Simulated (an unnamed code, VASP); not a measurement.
# Cross-check of InP between VASP and the unnamed code, part 2 of 2

Wanted: the spread between two codes on one cell, functional and k mesh. Of the first pair: The structure shown is the start of the unnamed-code relaxation below; VASP solves that cell, so the two are compared at the walk's first step.

VASP 6.6.1 and the unnamed code.

So far. Step 3 (VASP: single point, LDA, start cell, pair 1): The run ends at a pressure of 1.49 GPa, with forces up to 0.10 eV/Å. Step 6 (VASP: single point, LDA, cell relaxed in part, pair 2): The run ends at a pressure of 1.00 GPa, with forces up to 4.2e-4 eV/Å.

## (7) Comparison

What differs besides the data sets and the points named for the pairs above, as far as they apply: the cutoff is 420 eV in the unnamed code and 500 eV in VASP; the unnamed code's pressure holds a Pulay correction, VASP's none. Total energies have different zeros and are not compared.

Compared:

```
              quantity  unnamed  VASP  difference
        pressure (GPa)    1.01   1.00       +0.01
gap on the k mesh (eV)   0.604  0.633      -0.030
```

A gap on the mesh is an upper bound, since the band edges may lie between its points.

## (8) the unnamed code: relaxation, LDA

The two programs are compared at the cell with which this relaxation starts, whose forces are those of its first step. The cell compared in this pair holds 50.46 Å³, against 48.78 Å³ for the pair before.

The structure compared here is the start of the unnamed-code relaxation; VASP solves that cell, so the two are compared at the walk's first step.

input.yaml reads:

```yaml
crystal:
  lattice:
    - [-0.0194232709, 2.9232022645, 2.9232022645]
    - [2.9232022645, -0.0194232709, 2.9232022645]
    - [2.9232022645, 2.9232022645, -0.0194232709]
  atoms:
    - { symbol: P, position: [0.75, 0.75, 0.75] }
    - { symbol: In, position: [0.0, 0.0, 0.0] }
  conventional_axes: [[-1, 1, 0], [0, -1, 1], [1, 1, 1]]
kpoints:
  mp_grid: { grid: [20, 20, 20] }
hamiltonian:
  xc: lda
  pseudopotentials: { kind: paw, paw: { folder: soft_1 }, xc_functional: pbe }
scf:
  occupations: { method: gaussian, width: 0.02 }
output:
  forces: true
  stress: true
  eigenvalues: true
relax:
  adjacent_minimum: "off"
  f_tol: 0.001
  max_steps: 60
  cell: { stress_tol: 0.01, fix: [a, b, gamma] }
```

Command:

```bash
> dft run input.yaml --threads 4 --pin off --max-ram 10240MiB --backend cpu --events-out ev --progress --plain --runs-dir out
```

Numbers of over 12 decimals in the logs are rounded to 6 here.

The program printed:

```text
[...]
Crystal: 2 atoms, lattice volume = 50.456 Å³
Basis set: ecut = 420 eV, 959 PW (Γ)
Bands: 13, of which v1, the nominal top of the filled ones, is band 9 counted from 1 (8 counted from 0)
Symmetry: 6 space group operations
[...]
k-points: 781 of 8000 (time reversal used)
[...]
k-point 780: bands = [... 5 lower, -2.9386, 1.0050, 5.7623, 5.7623, 7.9996, 11.4418, 11.4418, 13.7024]
--- Relaxed structure (3 steps of the walk, 3 accepted, 1 SCFs on fresh bases) ---
[...]
cell:  # Å, volume = 50.1462 Å³
    - [-0.031352, 2.911273, 2.911273]
    - [2.911273, -0.031352, 2.911273]
    - [2.911273, 2.911273, -0.031352]
  atoms:
    - { symbol: P, position: [0.749086, 0.749086, 0.749086] }
    - { symbol: In, position: [0.000914388, 0.000914388, 0.000914388] }
[key lines of the parts left out:]
SCF converged after 7 iterations
Free energy (F): -6183.600424 eV
Fermi energy:    7.101401 eV
P = ⅓ Tr σ = -0.9494 GPa (-9.494 kbar)
```

Elapsed: 45 s, on 4 threads of Arm Neoverse V2, shared host; peak memory 0.89 GiB.

## (9) VASP: single point, LDA, start cell, pair 3

The same cell, functional (in two slightly different forms), mesh and smearing now go to VASP, with its own data sets.

INCAR reads:

```
SYSTEM = InP
PREC = Accurate
ENCUT = 400
EDIFF = 1E-06
NELM = 120
ISMEAR = 0
SIGMA = 0.02
LREAL = .FALSE.
ALGO = Normal
GGA = PW92
NBANDS = 15
LORBIT = 11
LWAVE = .FALSE.
LCHARG = .FALSE.
ISIF = 2
LASPH = .TRUE.
GGA_COMPAT = .FALSE.
EFERMI = MIDGAP
KPAR = 2
```

POSCAR reads:

```
InP
1.0
   -0.0194230000      2.9232020000      2.9232020000
    2.9232020000     -0.0194230000      2.9232020000
    2.9232020000      2.9232020000     -0.0194230000
P In
1 1
Direct
    0.7500000429      0.7500000429      0.7500000429
    0.0000000000      0.0000000000      0.0000000000
```

KPOINTS reads:

```
Automatic mesh
0
Gamma
20 20 20
0 0 0
```

The projector-augmented-wave data sets are P and In_d (LDA family, release 64).

Command:

```bash
> mpirun -np 2 vasp_std
```

The program printed:

```text
[... set-up lines as in an earlier step ...]
 entering main loop
       N       E                     dE             d eps       ncg     rms          rms(c)
DAV:   1     0.102329729720E+03    0.10233E+03   -0.73228E+03 23720   0.111E+03
DAV:   2    -0.313934383522E+01   -0.10547E+03   -0.10146E+03 25488   0.278E+02
DAV:   3    -0.991148814208E+01   -0.67721E+01   -0.67401E+01 30493   0.747E+01
DAV:   4    -0.100876813276E+02   -0.17619E+00   -0.17613E+00 29718   0.132E+01
[...]
DAV:  11    -0.966334864746E+01   -0.41913E-05   -0.25252E-05 36944   0.777E-02    0.574E-02
DAV:  12    -0.966334638555E+01    0.22619E-05   -0.48713E-06 30577   0.223E-02    0.112E-02
DAV:  13    -0.966334635744E+01    0.28106E-07   -0.33498E-07 18155   0.341E-03
   1 F= -.96633464E+01 E0= -.96633464E+01  d E =-.123536E-67
```

From OUTCAR (step 9):

```text
  Total       -0.4280037     -0.4280037     -0.4280037      0.1439479      0.1439479      0.1439479
  in kB      -13.5907885    -13.5907885    -13.5907885      4.5709095      4.5709095      4.5709095
  external PRESSURE =     -13.5907885 kB  Pullay stress =       0.0000000 kB

 POSITION                                       TOTAL-FORCE (eV/Angst)
 -----------------------------------------------------------------------------------
      4.37024      4.37024      4.37024        -0.051761     -0.051761     -0.051761
      0.00000      0.00000      0.00000         0.051761      0.051761      0.051761
 -----------------------------------------------------------------------------------
    total drift:                                0.000073      0.000073      0.000074

  FREE ENERGIE OF THE ION-ELECTRON SYSTEM (eV)
  ---------------------------------------------------
  free  energy   TOTEN  =        -9.6633463574 eV

  energy  without entropy=       -9.6633463574  energy(sigma->0) =       -9.66334636

[... 1 part as in an earlier step ...]

[... 2 further parts left out ...]
[key lines of the parts left out:]
E-fermi :   5.2415
```

The run ends at a pressure of -1.36 GPa, with forces up to 0.090 eV/Å.

## (10) Differences

Forces (eV/Å; atoms numbered as in POSCAR):

```
atom         unnamed x, y, z            VASP x, y, z
  P1  -0.052, -0.052, -0.052  -0.052, -0.052, -0.052
 In2     0.052, 0.052, 0.052     0.052, 0.052, 0.052
```

The forces differ by 0.3 meV/Å r.m.s., which is 0.6 % of the r.m.s. force of 0.052 eV/Å (both taken over all components).

## (11) Results

```json
{"r.m.s. force difference (single point, LDA, start cell, pair 1)": "0.35 meV/Å", "difference in gap on the k mesh (single point, LDA, cell relaxed in part, pair 2)": "-0.030 eV", "r.m.s. force difference (single point, LDA, start cell, pair 3)": "0.29 meV/Å"}
```

What this shows: The difference in gap on the k mesh is -0.030 eV (single point, LDA, cell relaxed in part, pair 2), within the 0.08 eV picked in this series as the mark of a large difference. 4 further pairs of this series are not shown here. How closely two codes agree says nothing of how well the functional describes the real material.

[Lines on the potential files, build, host, timing and source positions are cut from VASP's logs without a mark.]

[Logs are printed without paths, hosts, clocks, repeated set-up lines and the standing remarks that a program may print on its own settings, such as how far it seeks lower states.]

[Hosts, paths, dates, database ids (printed as entryN), source tags and the programs' standing remarks are cut or masked in the printed files.]

[VASP runs that did not converge can be left out without a line of their own.]
